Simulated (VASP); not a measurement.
# TbO2 (Fm-3m) in VASP: a series of runs, part 6 of 6

VASP 6.6.1. The steps go on from the part before.

### Step 55. Equation of state, LDA, collinear spin, ferromagnetic start, 11.50 Å³/atom

Input file INCAR:

```
  PREC = Accurate
  ENCUT = 450
  EDIFF = 1E-6
  ISMEAR = 0
  SIGMA = 0.05
  LREAL = F
  LASPH = T
  NELM = 100
  ALGO = Normal
  ISIF = 2
  LWAVE = F
  LCHARG = F
  ISPIN = 2
  MAGMOM = 6 0 0
  LORBIT = 11
  LMAXMIX = 6
  GGA = CA
  ADDGRID = F
```

Input file KPOINTS:

```
regular mesh
0
Gamma
  9 9 9
```

Input file POSCAR:

```
TbO2
1.0
    0.0000000000      2.5836345610      2.5836345610
    2.5836345610      0.0000000000      2.5836345610
    2.5836345610      2.5836345610      0.0000000000
Tb O
1 2
Direct
    0.0000000000      0.0000000000      0.0000000000
    0.7500000000      0.7500000000      0.7500000000
    0.2500000000      0.2500000000      0.2500000000
```

Started as:

```sh
$ cat potpaw_PBE.64/Tb/POTCAR potpaw_PBE.64/O/POTCAR > POTCAR
$ mpirun -np 1 vasp_std > vasp.out
```

It took 5.8 min on 1 thread of Intel Xeon Platinum 8488C (Sapphire Rapids), shared host; peak memory 0.2 GiB.

These settings aren't checked as converged: the numbers below hold their error.

Results:

* Free energy: -30.7023 eV
* Band gap on the k mesh: 0.21 eV, indirect (least direct gap 0.27 eV)
* Net moment: 7.00 μB per cell
* Site moments: Tb +6.18; O +0.30 μB
* Valence electrons inside the program's atomic spheres: Tb 16.21; O 5.03

Caveat: the cutoff is under 1.25 times the usual one of these potentials, so pressure, stress and relaxed cells hold a basis-set (Pulay) error; the magnetic or orbital state may not be the lowest; the PAW data sets were made with another functional, which shifts forces and pressure a little; spin-orbit coupling is left out, which moves the levels of the heavy elements; an odd mesh through Γ misses points on the zone boundary, where band edges often lie; without U or exact exchange the f levels are misplaced, which can shift volumes.

### Step 56. Equation of state, LDA, collinear spin, ferromagnetic start, 12.21 Å³/atom

INCAR is that of step 55.

KPOINTS is that of step 55.

Input file POSCAR:

```
TbO2
1.0
    0.0000000000      2.6358432649      2.6358432649
    2.6358432649      0.0000000000      2.6358432649
    2.6358432649      2.6358432649      0.0000000000
Tb O
1 2
Direct
    0.0000000000      0.0000000000      0.0000000000
    0.7500000000      0.7500000000      0.7500000000
    0.2500000000      0.2500000000      0.2500000000
```

Started as:

```sh
$ cat potpaw_PBE.64/Tb/POTCAR potpaw_PBE.64/O/POTCAR > POTCAR
$ mpirun -np 1 vasp_std > vasp.out
```

Wall time 5.3 min (1 thread of Intel Xeon Platinum 8488C (Sapphire Rapids), shared host); peak memory 0.19 GiB.

These settings aren't checked as converged: the numbers below hold their error.

Results:

- Free energy: -30.7146 eV
- Band gap on the k mesh: 0.19 eV, indirect (least direct gap 0.24 eV)
- Net moment: 7.00 μB per cell
- Site moments: Tb +6.15; O +0.31 μB
- Valence electrons inside the program's atomic spheres: Tb 16.13; O 5.00

Caveat: the cutoff is under 1.25 times the usual one of these potentials, so pressure, stress and relaxed cells hold a basis-set (Pulay) error; the magnetic or orbital state may not be the lowest; the PAW data sets were made with another functional, which shifts forces and pressure a little; spin-orbit coupling is left out, which moves the levels of the heavy elements; an odd mesh through Γ misses points on the zone boundary, where band edges often lie; without U or exact exchange the f levels are misplaced, which can shift volumes.

### Step 57. Equation of state, LDA, collinear spin, ferromagnetic start, 11.50 Å³/atom

INCAR: that of step 56 with these lines changed.

```diff
@@ -3,3 +3,3 @@
   EDIFF = 1E-6
-  ISMEAR = 0
+  ISMEAR = -5
   SIGMA = 0.05
```

KPOINTS is that of step 56.

Input file POSCAR:

```
TbO2
1.0
    0.0000000000      2.5836345610      2.5836345610
    2.5836345610      0.0000000000      2.5836345610
    2.5836345610      2.5836345610      0.0000000000
Tb O
1 2
Direct
    0.0000000000      0.0000000000      0.0000000000
    0.7500000000      0.7500000000      0.7500000000
    0.2500000000      0.2500000000      0.2500000000
```

Potentials or basis: VASP PAW PBE potentials, release 64 (Tb, O).

Started as:

```sh
$ cat potpaw_PBE.64/Tb/POTCAR potpaw_PBE.64/O/POTCAR > POTCAR
$ mpirun -np 1 vasp_std > vasp.out
```

It took 7.6 min on 1 thread of Intel Xeon Platinum 8488C (Sapphire Rapids), shared host; peak memory 0.21 GiB.

The run converged, but some of its settings lie outside the range that counts as converged, so its numbers aren't taken as properties of the crystal.

Results:

* Free energy: -30.7023 eV
* Band gap on the k mesh: 0.21 eV, indirect (least direct gap 0.27 eV)
* Net moment: 7.00 μB per cell
* Site moments: Tb +6.18; O +0.30 μB
* Valence electrons inside the program's atomic spheres: Tb 16.21; O 5.03

Caveat: the cutoff is under 1.25 times the usual one of these potentials, so pressure, stress and relaxed cells hold a basis-set (Pulay) error; the magnetic or orbital state may not be the lowest; the PAW data sets were made with another functional, which shifts forces and pressure a little; spin-orbit coupling is left out, which moves the levels of the heavy elements; an odd mesh through Γ misses points on the zone boundary, where band edges often lie; without U or exact exchange the f levels are misplaced, which can shift volumes.

### Step 58. Equation of state, LDA, collinear spin, ferromagnetic start, 11.50 Å³/atom

INCAR: that of step 57 with these lines changed.

```diff
@@ -1,5 +1,5 @@
   PREC = Accurate
-  ENCUT = 450
+  ENCUT = 550
   EDIFF = 1E-6
-  ISMEAR = -5
+  ISMEAR = 0
   SIGMA = 0.05
```

KPOINTS is that of step 57.

POSCAR is that of step 57.

Started as:

```sh
$ cat potpaw_PBE.64/Tb/POTCAR potpaw_PBE.64/O/POTCAR > POTCAR
$ mpirun -np 1 vasp_std > vasp.out
```

Run time: 7 min. Hardware: 1 thread of Intel Xeon Platinum 8488C (Sapphire Rapids), shared host; peak memory 0.21 GiB.

The run converged, but some of its settings lie outside the range that counts as converged, so its numbers aren't taken as properties of the crystal.

What came out:

```yaml
Free_energy: -30.7013 eV
Pressure: 7.6 GPa
Band_gap_on_the_k_mesh: 0.21 eV, indirect (least direct gap 0.27 eV)
Net_moment: 7.00 μB per cell
Site_moments: Tb +6.18; O +0.30 μB
Valence_electrons_inside_the_program's_atomic_spheres: Tb 16.21; O 5.01
```

Caveat: the magnetic or orbital state may not be the lowest; the PAW data sets were made with another functional, which shifts forces and pressure a little; spin-orbit coupling is left out, which moves the levels of the heavy elements; an odd mesh through Γ misses points on the zone boundary, where band edges often lie; without U or exact exchange the f levels are misplaced, which can shift volumes.

### Step 59. Equation of state, LDA, collinear spin, ferromagnetic start, 12.21 Å³/atom

INCAR is that of step 58.

KPOINTS is that of step 58.

Input file POSCAR:

```
TbO2
1.0
    0.0000000000      2.6358432649      2.6358432649
    2.6358432649      0.0000000000      2.6358432649
    2.6358432649      2.6358432649      0.0000000000
Tb O
1 2
Direct
    0.0000000000      0.0000000000      0.0000000000
    0.7500000000      0.7500000000      0.7500000000
    0.2500000000      0.2500000000      0.2500000000
```

Started as:

```sh
$ cat potpaw_PBE.64/Tb/POTCAR potpaw_PBE.64/O/POTCAR > POTCAR
$ mpirun -np 1 vasp_std > vasp.out
```

Run time: 7.3 min. Hardware: 1 thread of Intel Xeon Platinum 8488C (Sapphire Rapids), shared host; peak memory 0.23 GiB.

These settings aren't checked as converged: the numbers below hold their error.

Results:

```
Free energy                                           : -30.7134 eV
Pressure                                              : -5.1 GPa
Band gap on the k mesh                                : 0.19 eV, indirect (least direct gap 0.24 eV)
Net moment                                            : 7.00 μB per cell
Site moments                                          : Tb +6.15; O +0.31 μB
Valence electrons inside the program's atomic spheres : Tb 16.13; O 4.98
```

Caveat: the magnetic or orbital state may not be the lowest; the PAW data sets were made with another functional, which shifts forces and pressure a little; spin-orbit coupling is left out, which moves the levels of the heavy elements; an odd mesh through Γ misses points on the zone boundary, where band edges often lie; without U or exact exchange the f levels are misplaced, which can shift volumes.

### Step 60. Equation of state, LDA, collinear spin, ferromagnetic start, 11.50 Å³/atom

INCAR: that of step 59 with these lines changed.

```diff
@@ -1,2 +1,2 @@
-  PREC = Accurate
+  PREC = Low
   ENCUT = 550
```

KPOINTS is that of step 59.

Input file POSCAR:

```
TbO2
1.0
    0.0000000000      2.5836345610      2.5836345610
    2.5836345610      0.0000000000      2.5836345610
    2.5836345610      2.5836345610      0.0000000000
Tb O
1 2
Direct
    0.0000000000      0.0000000000      0.0000000000
    0.7500000000      0.7500000000      0.7500000000
    0.2500000000      0.2500000000      0.2500000000
```

Potentials or basis: VASP PAW PBE potentials, release 64 (Tb, O).

Started as:

```sh
$ cat potpaw_PBE.64/Tb/POTCAR potpaw_PBE.64/O/POTCAR > POTCAR
$ mpirun -np 1 vasp_std > vasp.out
```

Run time: 2.9 min. Hardware: 1 thread of Intel Xeon Platinum 8488C (Sapphire Rapids), shared host; peak memory 0.16 GiB.

The run converged, but some of its settings lie outside the range that counts as converged, so its numbers aren't taken as properties of the crystal.

Results:

```yaml
Free_energy: -30.7019 eV
Pressure: 7.2 GPa
Band_gap_on_the_k_mesh: 0.21 eV, indirect (least direct gap 0.27 eV)
Net_moment: 7.00 μB per cell
Site_moments: Tb +6.18; O +0.30 μB
Valence_electrons_inside_the_program's_atomic_spheres: Tb 16.21; O 5.01
```

Caveat: the magnetic or orbital state may not be the lowest; the PAW data sets were made with another functional, which shifts forces and pressure a little; spin-orbit coupling is left out, which moves the levels of the heavy elements; an odd mesh through Γ misses points on the zone boundary, where band edges often lie; without U or exact exchange the f levels are misplaced, which can shift volumes.

### Step 61. Equation of state, LDA, collinear spin, ferromagnetic start, 12.21 Å³/atom

INCAR is that of step 60.

KPOINTS is that of step 60.

Input file POSCAR:

```
TbO2
1.0
    0.0000000000      2.6358432649      2.6358432649
    2.6358432649      0.0000000000      2.6358432649
    2.6358432649      2.6358432649      0.0000000000
Tb O
1 2
Direct
    0.0000000000      0.0000000000      0.0000000000
    0.7500000000      0.7500000000      0.7500000000
    0.2500000000      0.2500000000      0.2500000000
```

Started as:

```sh
$ cat potpaw_PBE.64/Tb/POTCAR potpaw_PBE.64/O/POTCAR > POTCAR
$ mpirun -np 1 vasp_std > vasp.out
```

It took 3.7 min on 1 thread of Intel Xeon Platinum 8488C (Sapphire Rapids), shared host; peak memory 0.17 GiB.

The run converged, but some of its settings lie outside the range that counts as converged, so its numbers aren't taken as properties of the crystal.

Results:

```
Free energy                                           : -30.7142 eV
Pressure                                              : -5.0 GPa
Band gap on the k mesh                                : 0.19 eV, indirect (least direct gap 0.24 eV)
Net moment                                            : 7.00 μB per cell
Site moments                                          : Tb +6.15; O +0.31 μB
Valence electrons inside the program's atomic spheres : Tb 16.13; O 4.98
```

Caveat: the magnetic or orbital state may not be the lowest; the PAW data sets were made with another functional, which shifts forces and pressure a little; spin-orbit coupling is left out, which moves the levels of the heavy elements; an odd mesh through Γ misses points on the zone boundary, where band edges often lie; without U or exact exchange the f levels are misplaced, which can shift volumes.

### Step 62. Equation of state, LDA, collinear spin, ferromagnetic start, 11.50 Å³/atom

INCAR: that of step 61 with these lines changed.

```diff
@@ -1,2 +1,2 @@
-  PREC = Low
+  PREC = Normal
   ENCUT = 550
```

KPOINTS is that of step 61.

Input file POSCAR:

```
TbO2
1.0
    0.0000000000      2.5836345610      2.5836345610
    2.5836345610      0.0000000000      2.5836345610
    2.5836345610      2.5836345610      0.0000000000
Tb O
1 2
Direct
    0.0000000000      0.0000000000      0.0000000000
    0.7500000000      0.7500000000      0.7500000000
    0.2500000000      0.2500000000      0.2500000000
```

Started as:

```sh
$ cat potpaw_PBE.64/Tb/POTCAR potpaw_PBE.64/O/POTCAR > POTCAR
$ mpirun -np 1 vasp_std > vasp.out
```

Run time: 2.1 min. Hardware: 1 thread of Intel Xeon Platinum 8488C (Sapphire Rapids), shared host; peak memory 0.18 GiB.

These settings aren't checked as converged: the numbers below hold their error.

What came out:

```
Free energy                                           : -30.7013 eV
Pressure                                              : 6.7 GPa
Band gap on the k mesh                                : 0.21 eV, indirect (least direct gap 0.27 eV)
Net moment                                            : 7.00 μB per cell
Site moments                                          : Tb +6.18; O +0.30 μB
Valence electrons inside the program's atomic spheres : Tb 16.21; O 5.01
```

Caveat: the magnetic or orbital state may not be the lowest; the PAW data sets were made with another functional, which shifts forces and pressure a little; spin-orbit coupling is left out, which moves the levels of the heavy elements; an odd mesh through Γ misses points on the zone boundary, where band edges often lie; without U or exact exchange the f levels are misplaced, which can shift volumes.

### Step 63. Equation of state, LDA, collinear spin, ferromagnetic start, 12.21 Å³/atom

INCAR is that of step 62.

KPOINTS is that of step 62.

Input file POSCAR:

```
TbO2
1.0
    0.0000000000      2.6358432649      2.6358432649
    2.6358432649      0.0000000000      2.6358432649
    2.6358432649      2.6358432649      0.0000000000
Tb O
1 2
Direct
    0.0000000000      0.0000000000      0.0000000000
    0.7500000000      0.7500000000      0.7500000000
    0.2500000000      0.2500000000      0.2500000000
```

Potentials or basis: VASP PAW PBE potentials, release 64 (Tb, O).

Started as:

```sh
$ cat potpaw_PBE.64/Tb/POTCAR potpaw_PBE.64/O/POTCAR > POTCAR
$ mpirun -np 1 vasp_std > vasp.out
```

Wall time 2.5 min (1 thread of Intel Xeon Platinum 8488C (Sapphire Rapids), shared host); peak memory 0.18 GiB.

The run converged, but some of its settings lie outside the range that counts as converged, so its numbers aren't taken as properties of the crystal.

What came out:

| Property | Result |
| --- | --- |
| Free energy | -30.7134 eV |
| Pressure | -5.1 GPa |
| Band gap on the k mesh | 0.19 eV, indirect (least direct gap 0.24 eV) |
| Net moment | 7.00 μB per cell |
| Site moments | Tb +6.15; O +0.31 μB |
| Valence electrons inside the program's atomic spheres | Tb 16.13; O 4.98 |

Caveat: the magnetic or orbital state may not be the lowest; the PAW data sets were made with another functional, which shifts forces and pressure a little; spin-orbit coupling is left out, which moves the levels of the heavy elements; an odd mesh through Γ misses points on the zone boundary, where band edges often lie; without U or exact exchange the f levels are misplaced, which can shift volumes.
